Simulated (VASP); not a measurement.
# Mo18AsS34 (a cell with a defect) in VASP: notebook

The runs below take Mo18AsS34 (a cell with a defect) through single point, with PBE.

Everything below comes from runs of VASP 6.6.1. Logs are shortened: lines on timing, memory, paths and dates and some standing lists are left out, and cuts for length are marked.

## Step 1: The cell of the first run

The cell holds a defect, 53 atoms: a = 9.367 Å, b = 9.367 Å, c = 12.083 Å, α = 90.00°, β = 90.00°, γ = 120.00°.

## Step 2: Single point, PBE

Contents of INCAR:

```
SYSTEM = Mo18AsS34
  PREC = Accurate
  ENCUT = 400
  EDIFF = 1E-6
  ISMEAR = 0
  SIGMA = 0.01
  LREAL = Auto
  LASPH = .TRUE.
  NELM = 120
  ALGO = Normal
  ISIF = 2
  LWAVE = .FALSE.
  LCHARG = .TRUE.
  GGA = PE
  LELF = .TRUE.
  LVHAR = .TRUE.
  NBANDS = 262
  NELECT = 462.0
  GGA_COMPAT = .FALSE.
```

Contents of KPOINTS:

```
Automatic mesh
0
Gamma
  1 1 1
  0.25 0.25 0.25
```

Contents of POSCAR:

```
Mo18AsS34
1.0
    9.3669867963      0.0000000847      0.0000000000
   -4.6834934715      8.1120484801      0.0000000000
    0.0000000000      0.0000000000     12.0827026882
Mo S As
18 34 1
Direct
    0.2217420548      0.1141377419      0.2492523384
    0.1124196405      0.2210935563      0.7507656144
    0.2258965451      0.4474160686      0.2511694804
    0.1121947430      0.5542100130      0.7506468966
    0.2222066879      0.7781927733      0.2492285132
    0.1121282210      0.8876062704      0.7510098696
    0.5542941816      0.1123773506      0.2463021086
    0.4455253641      0.2208861483      0.7508214534
    0.5510713773      0.4490287234      0.2504695857
    0.4454614582      0.5541561996      0.7499299847
    0.5530187014      0.7745156781      0.2510554174
    0.4455172034      0.8874005678      0.7505305436
    0.8878356782      0.1125204308      0.2459055964
    0.7787986726      0.2208609582      0.7508245630
    0.8879546600      0.4459814811      0.2462682577
    0.7788218629      0.5542942911      0.7507267563
    0.8860565846      0.7785575388      0.2492381614
    0.7787370673      0.8873793270      0.7508259565
    0.2228387576      0.1098168880      0.6198544374
    0.1090427395      0.2253382787      0.3788372541
    0.2230818678      0.1104336109      0.8816718934
    0.1189220643      0.2299923686      0.1183094056
    0.2227449767      0.4433645261      0.6193718574
    0.1108211660      0.5538963874      0.3789832583
    0.2236806248      0.4440180362      0.8812208034
    0.1178109512      0.5579148855      0.1183668356
    0.2226470601      0.7770414144      0.6197908039
    0.1101933232      0.8899290261      0.3790050033
    0.2231541552      0.7766800975      0.8815265609
    0.1106240634      0.8897234476      0.1193318187
    0.5564506911      0.1102633735      0.6197897277
    0.4467961312      0.2265245347      0.3787383087
    0.5559883958      0.1098093117      0.8815382468
    0.4417685289      0.2285413702      0.1185595449
    0.5563867460      0.4432646464      0.6193206514
    0.5558510683      0.4437134544      0.8812544114
    0.5564963388      0.7768396897      0.6193340600
    0.4463331904      0.8893243599      0.3790647127
    0.5556498628      0.7759686616      0.8812303691
    0.4426236878      0.8826536526      0.1183949512
    0.8895458190      0.1102806661      0.6200491550
    0.7768511299      0.2234766826      0.3757055425
    0.8897797103      0.1099549036      0.8816172955
    0.7768815011      0.2234995872      0.1159203475
    0.8894672337      0.4433800162      0.6197975129
    0.7736377908      0.5533489380      0.3787974091
    0.8896267174      0.4436369372      0.8815211037
    0.7716476397      0.5584151647      0.1186025694
    0.8900437165      0.7770133418      0.6198307458
    0.7748614994      0.8912347847      0.3787323375
    0.8892517062      0.7764293726      0.8816884468
    0.7705927960      0.8816447516      0.1182458713
    0.4437812007      0.5564621579      0.3996542301
```

Potentials or basis: VASP PAW PBE potentials, release 64 (Mo_sv, S, As).

Started as:

```sh
cat potpaw_PBE.64/Mo_sv/POTCAR potpaw_PBE.64/S/POTCAR potpaw_PBE.64/As/POTCAR > POTCAR
mpirun -np 1 vasp_std > vasp.out
```

OUTCAR:

```text
SYSTEM = Mo18AsS34
   PREC = Accurate
   ENCUT = 400
   EDIFF = 1E-6
   ISMEAR = 0
   LREAL = Auto
   LASPH = .TRUE.
   NELM = 120
   ISIF = 2
   GGA = PE
   NELECT = 462.0

 ion  position               nearest neighbor table
   1  0.222  0.114  0.249-  22 2.38  34 2.38  20 2.40  28 2.40  30 2.40  32 2.40   3 3.10   9 3.11
                            13 3.12   7 3.12  17 3.14   5 3.15
   2  0.112  0.221  0.751-  21 2.39  19 2.40  25 2.40  43 2.40  41 2.40  23 2.40  10 3.12   8 3.12
                             4 3.12   6 3.12  14 3.12  18 3.13
   3  0.226  0.447  0.251-  24 2.37  20 2.37  22 2.38  26 2.39  53 2.52   9 3.04  11 3.06   1 3.10
                             5 3.12  13 3.15  15 3.16
   4  0.112  0.554  0.751-  25 2.39  23 2.40  29 2.40  47 2.40  45 2.40  27 2.40   2 3.12  12 3.12
                            10 3.12  14 3.12  16 3.12   6 3.12
   5  0.222  0.778  0.249-  26 2.39  40 2.39  30 2.40  28 2.40  38 2.40  24 2.40   3 3.12  11 3.12
                             7 3.12  15 3.12   1 3.15  17 3.15
   6  0.112  0.888  0.751-  29 2.39  27 2.39  49 2.40  21 2.40  19 2.40  51 2.40  18 3.12  16 3.12
                             8 3.12   2 3.12   4 3.12  12 3.12
   7  0.554  0.112  0.246-  42 2.39  44 2.40  32 2.41  34 2.41  38 2.42  40 2.42   5 3.12   1 3.12
                            13 3.12  15 3.13  11 3.16   9 3.17
   8  0.446  0.221  0.751-  33 2.39  31 2.40  36 2.40  21 2.40  19 2.40  35 2.40   2 3.12  14 3.12
                            10 3.12   6 3.12  16 3.12  12 3.12
   9  0.551  0.449  0.250-  32 2.38  46 2.38  34 2.40  48 2.40  53 2.51   3 3.04  11 3.04   1 3.11
                            17 3.11   7 3.17  15 3.17
  10  0.445  0.554  0.750-  36 2.39  35 2.39  23 2.40  37 2.40  25 2.40  39 2.40   2 3.12  12 3.12
                            18 3.12  16 3.12   4 3.12   8 3.12
  11  0.553  0.775  0.251-  50 2.37  38 2.37  52 2.39  40 2.39  53 2.52   9 3.04   3 3.06  17 3.10
                             5 3.12  13 3.15   7 3.16
[... 47 lines left out ...]
  52  0.771  0.882  0.118-  17 2.38  11 2.39  13 2.43
  53  0.444  0.556  0.400-   9 2.51   3 2.52  11 2.52

  LATTYP: Found a hexagonal cell.
 ALAT       =     9.3669867963
 C/A-ratio  =     1.2899241721

  Lattice vectors:

 A1 = (   9.3669867963,   0.0000000847,   0.0000000000)
 A2 = (  -4.6834934715,   8.1120484801,   0.0000000000)
 A3 = (   0.0000000000,   0.0000000000,  12.0827026882)

Analysis of symmetry for initial positions (statically):
=====================================================================
 Subroutine PRICEL returns:
 Original cell was already a primitive cell.

 Routine SETGRP: Setting up the symmetry group for a
 hexagonal supercell.

 Subroutine GETGRP returns: Found  1 space group operations
 (whereof  1 operations were pure point group operations)
 out of a pool of 24 trial point group operations.

The static configuration has the point symmetry C_1 .

Analysis of symmetry for dynamics (positions and initial velocities):
=====================================================================
 Subroutine PRICEL returns:
 Original cell was already a primitive cell.

 Routine SETGRP: Setting up the symmetry group for a
 hexagonal supercell.

 Subroutine GETGRP returns: Found  1 space group operations
 (whereof  1 operations were pure point group operations)
 out of a pool of 24 trial point group operations.

The dynamic configuration has the point symmetry C_1 .

 Subroutine INISYM returns: Found  1 space group operations
 (whereof  1 operations are pure point group operations),
 and found     1 'primitive' translations

----------------------------------------------------------------------------------------

                                     Primitive cell

  volume of cell :     918.1096

  direct lattice vectors                    reciprocal lattice vectors
     9.366986796  0.000000085  0.000000000     0.106757917  0.061636713  0.000000000
    -4.683493472  8.112048480  0.000000000    -0.000000001  0.123273424  0.000000000
     0.000000000  0.000000000 12.082702688     0.000000000  0.000000000  0.082762940

  length of vectors
     9.366986796  9.366986796 12.082702688     0.123273424  0.123273424  0.082762940

  position of ions in fractional coordinates (direct lattice)
     0.221742055  0.114137742  0.249252338
     0.112419641  0.221093556  0.750765614
     0.225896545  0.447416069  0.251169480
     0.112194743  0.554210013  0.750646897
     0.222206688  0.778192773  0.249228513
     0.112128221  0.887606270  0.751009870
[... 45 lines left out ...]
     0.770592796  0.881644752  0.118245871
     0.443781201  0.556462158  0.399654230

  ion indices of the primitive-cell ions
   primitive index   ion index
                 1           1
                 2           2
                 3           3
                 4           4
                 5           5
                 6           6
[... 45 lines left out ...]
                52          52
                53          53

----------------------------------------------------------------------------------------

 KPOINTS: Automatic mesh

Automatic generation of k-mesh.
 Grid dimensions read from file:
 generate k-points for:    1    1    1

 Generating k-lattice:

  Cartesian coordinates                     Fractional coordinates (reciprocal lattice)
     0.106757917  0.061636713  0.000000000     1.000000000  0.000000000  0.000000000
    -0.000000001  0.123273424  0.000000000     0.000000000  1.000000000  0.000000000
     0.000000000  0.000000000  0.082762940     0.000000000  0.000000000  1.000000000

  Length of vectors
     0.123273424  0.123273424  0.082762940

  Shift w.r.t. Gamma in fractional coordinates (k-lattice)
     0.250000000  0.250000000  0.250000000

 Subroutine IBZKPT returns following result:
 ===========================================

 Found      6 irreducible k-points:

 Following reciprocal coordinates:
            Coordinates               Weight
  0.250000  0.250000  0.250000      2.000000
 -0.250000  0.500000  0.250000      2.000000
  0.500000  0.250000  0.250000      2.000000
 -0.250000 -0.250000  0.250000      2.000000
  0.250000  0.500000  0.250000      2.000000
  0.500000 -0.250000  0.250000      2.000000
   k-points           NKPTS =      6   k-points in BZ     NKDIM =      6   number of bands    NBANDS=    262
   number of dos      NEDOS =    301   number of ions     NIONS =     53
   total plane-waves  NPLWV = 327680
   dimension x,y,z NGX =    64 NGY =   64 NGZ =   80
   dimension x,y,z NGXF=   128 NGYF=  128 NGZF=  160
   ions per type =              18  34   1
   NGX,Y,Z   is equivalent  to a cutoff of  11.36, 11.36, 11.01 a.u.
   NGXF,Y,Z  is equivalent  to a cutoff of  22.72, 22.72, 22.01 a.u.
 SYSTEM =  Mo18AsS34
   PREC   = accura    normal or accurate (medium, high low for compatibility)
   ISTART =      0    job   : 0-new  1-cont  2-samecut
   ICHARG =      2    charge: 1-file 2-atom 10-const
   ISPIN  =      1    spin polarized calculation?
   LNONCOLLINEAR =      F non collinear calculations
   LSORBIT =      F    spin-orbit coupling
   LASPH  =      T    aspherical Exc in radial PAW
   ENCUT  =  400.0 eV  29.40 Ry    5.42 a.u.  15.28 15.28 19.70*2*pi/ulx,y,z
   NELM   =    120;   NELMIN=  2; NELMDL= -5     # of ELM steps
   EDIFF  = 0.1E-05   stopping-criterion for ELM
   LREAL  =      T    real-space projection
   EDIFFG = 0.1E-04   stopping-criterion for IOM
   NSW    =      0    number of steps for IOM
   IBRION =     -1    ionic relax: 0-MD 1-quasi-New 2-CG
   NFREE  =      0    steps in history (QN), initial steepest desc. (CG)
   ISIF   =      2    stress and relaxation
   ISYM   =      2    0-nonsym 1-usesym 2-fastsym
   POTIM  = 0.5000    time-step for ionic-motion
   TEBEG  =    0.0;   TEEND  =   0.0 temperature during run
   PSTRESS=    0.0 pullay stress
   NELECT =     462.0000    total number of electrons
   NUPDOWN=      -1.0000    fix difference up-down
   EMIN   =  10.00;   EMAX   =-10.00  energy-range for DOS
   EFERMI =   0.00;   METHOD = LEGACY
   ISMEAR =     0;   SIGMA  =   0.01  broadening in eV -4-tet -1-fermi 0-gaus
   EFERMI_NEDOS =   21; number of points for ismear=-14 and -15
   IALGO  =     38    algorithm
   IMIX   =      4    mixing-type and parameters
     AMIX     =   0.40;   BMIX     =  1.00
     AMIX_MAG =   1.60;   BMIX_MAG =  1.00
  volume/ion in A,a.u.               =      17.32       116.90
  Fermi-wavevector in a.u.,A,eV,Ry     =   1.302139  2.460686 23.069572  1.695566
  Thomas-Fermi vector in A             =   2.433227
   LORBIT       =      0    0 simple, 1 ext, 2 COOP (PROOUT), +10 PAW based schemes
   GGA     = PE    functional components
   LHFCALC =     F    Hartree Fock is set to
   AEXX    =    0.0000 exact exchange contribution
   IVDW    =     0    specifies the selected vdW correction
   LEPSILON=     F    determine dielectric tensor
   LRPA    =     F    only Hartree local field effects (RPA)
 non-spin polarized calculation
 Gauss-broadening in eV      SIGMA  =   0.01
  energy-cutoff  :      400.00
  volume of cell :      918.11
 maximum number of plane-waves:     16670
 NGX is ok and might be reduce to    64
   NGX = 31   NGY = 31   NGZ = 39

 number of electron     462.0000041 magnetization

 Free energy of the ion-electron system (eV)
  ---------------------------------------------------
  ext. energy  EPLUGINS =         0.00000000
  ---------------------------------------------------
  free energy    TOTEN  =      -375.70160740 eV

  energy without entropy =     -375.70160740  energy(sigma->0) =     -375.70160740

 E-fermi :   7.8494     XC(G=0): -11.0478

 val. band max:        7.6386425477   @ k =   0.5000   0.2500   0.2500
 cond. band min:       8.7025316441   @ k =   0.5000  -0.2500   0.2500
 fundamental gap:      1.0638890964
 Fermi energy:         7.8494287360

 k-point     1 :       0.2500    0.2500    0.2500
  band No.  band energies     occupation
      1     -53.7212      2.00000
      2     -53.7123      2.00000
      3     -53.7077      2.00000
      4     -53.6915      2.00000
      5     -53.6881      2.00000
      6     -53.6834      2.00000
[... 1465 lines left out ...]
    242       9.5361      0.00000
    243       9.5760      0.00000
 [bands above 243 left out]

------------------------ aborting loop because EDIFF is reached ----------------------------------------

  FORCE on cell =-STRESS in cart. coord.  units (eV):
  Direction    XX          YY          ZZ          XY          YZ          ZX
  --------------------------------------------------------------------------------------
  -------------------------------------------------------------------------------------
  Total       40.5126411     39.9008237     33.9845704     -0.5565422      0.1667526      0.0700513
  in kB       70.6979143     69.6302424     59.3058902     -0.9712122      0.2909970      0.1222454
  external PRESSURE =      66.5446823 kB  Pullay stress =       0.0000000 kB

 VOLUME and BASIS-vectors are now :
 -----------------------------------------------------------------------------
  energy-cutoff  :      400.00
  volume of cell :      918.11
      direct lattice vectors                 reciprocal lattice vectors
     9.366986796  0.000000085  0.000000000     0.106757917  0.061636713  0.000000000
    -4.683493472  8.112048480  0.000000000    -0.000000001  0.123273424  0.000000000
     0.000000000  0.000000000 12.082702688     0.000000000  0.000000000  0.082762940

 POSITION                                       TOTAL-FORCE (eV/Angst)
 -----------------------------------------------------------------------------------
      1.54249      0.92589      3.01164         0.131241     -0.056554      0.008136
      0.01754      1.79352      9.07128        -0.113971      0.044678      0.007183
      0.02050      3.62946      3.03481         0.048677      0.129226     -0.040546
     -1.54471      4.49578      9.06984        -0.099582      0.069285      0.008157
     -1.56325      6.31274      3.01135         0.110995     -0.070586     -0.028655
     -3.10679      7.20031      9.07423        -0.092030      0.056310     -0.000052
[... 45 lines left out ...]
      3.08896      7.15195      1.42873         0.001441      0.103343     -0.017392
      1.55071      4.51405      4.82890        -0.062424      0.041458      0.045928
 -----------------------------------------------------------------------------------
    total drift:                               -0.001368     -0.002157     -0.007206

  FREE ENERGIE OF THE ION-ELECTRON SYSTEM (eV)
  ---------------------------------------------------
  free  energy   TOTEN  =      -375.7016074009 eV

  energy  without entropy=     -375.7016074009  energy(sigma->0) =     -375.70160740
```

It took 40 min on 1 thread of Intel Xeon Platinum 8259CL at 2.50GHz (Skylake/Cascade Lake), shared host; peak memory 1.1 GiB.

What came out:

```yaml
Free_energy: -375.7016 eV
Largest_force: 0.299 eV/Å
```

Forces on the atoms (eV/Å):
```
Mo   0.131 -0.057  0.008
Mo  -0.114  0.045  0.007
Mo   0.049  0.129 -0.041
Mo  -0.100  0.069  0.008
Mo   0.111 -0.071 -0.029
Mo  -0.092  0.056  0.000
Mo   0.098 -0.048  0.018
Mo  -0.110  0.062 -0.027
Mo   0.263 -0.140  0.033
Mo  -0.094  0.063  0.003
Mo  -0.098 -0.127 -0.020
Mo  -0.110  0.062  0.025
Mo   0.088 -0.045 -0.032
Mo  -0.101  0.066  0.001
Mo   0.077 -0.051  0.021
Mo  -0.115  0.042 -0.007
Mo   0.134 -0.099  0.007
Mo  -0.097  0.058 -0.005
S    0.042 -0.024  0.019
S   -0.002  0.036  0.029
S    0.048 -0.023 -0.013
S   -0.093 -0.065 -0.014
S    0.045 -0.029  0.005
S   -0.097 -0.020 -0.005
S    0.053 -0.031 -0.004
S   -0.012  0.035  0.051
S    0.050 -0.031  0.011
S   -0.018  0.015 -0.010
S    0.047 -0.030 -0.019
S   -0.077  0.038  0.013
S    0.051 -0.026  0.019
S   -0.052  0.024 -0.041
S    0.046 -0.028 -0.015
S   -0.048  0.074 -0.016
S    0.037 -0.022  0.021
S    0.049 -0.016 -0.018
S    0.040 -0.017  0.012
S   -0.024  0.106 -0.020
S    0.059 -0.031 -0.012
S   -0.052 -0.011  0.044
S    0.052 -0.035  0.004
S   -0.016  0.008 -0.015
S    0.041 -0.019 -0.016
S   -0.041  0.019  0.007
S    0.050 -0.041  0.021
S   -0.048  0.039 -0.061
S    0.054 -0.020 -0.011
S   -0.092  0.009 -0.018
S    0.034 -0.023  0.018
S   -0.027 -0.012  0.043
S    0.039 -0.010 -0.015
S    0.001  0.103 -0.017
As  -0.062  0.041  0.046
```

Levels at points of the mesh, in eV from the Fermi level:
```csv
k point,band 228,band 229,band 230,band 231,band 232,band 233,band 234,band 235
"(0.25, 0.25, 0.25)",-0.54,-0.46,-0.35,-0.22,0.87,1.01,1.13,1.15
```

Caveat: the k points lie up to 0.77 Å⁻¹ apart; the cell carries a net charge on a neutralising background, which shifts energy and pressure; the cell is charged against a uniform background, so pressure and absolute levels hang on convention.

(Part 1 of 2 ends here.)
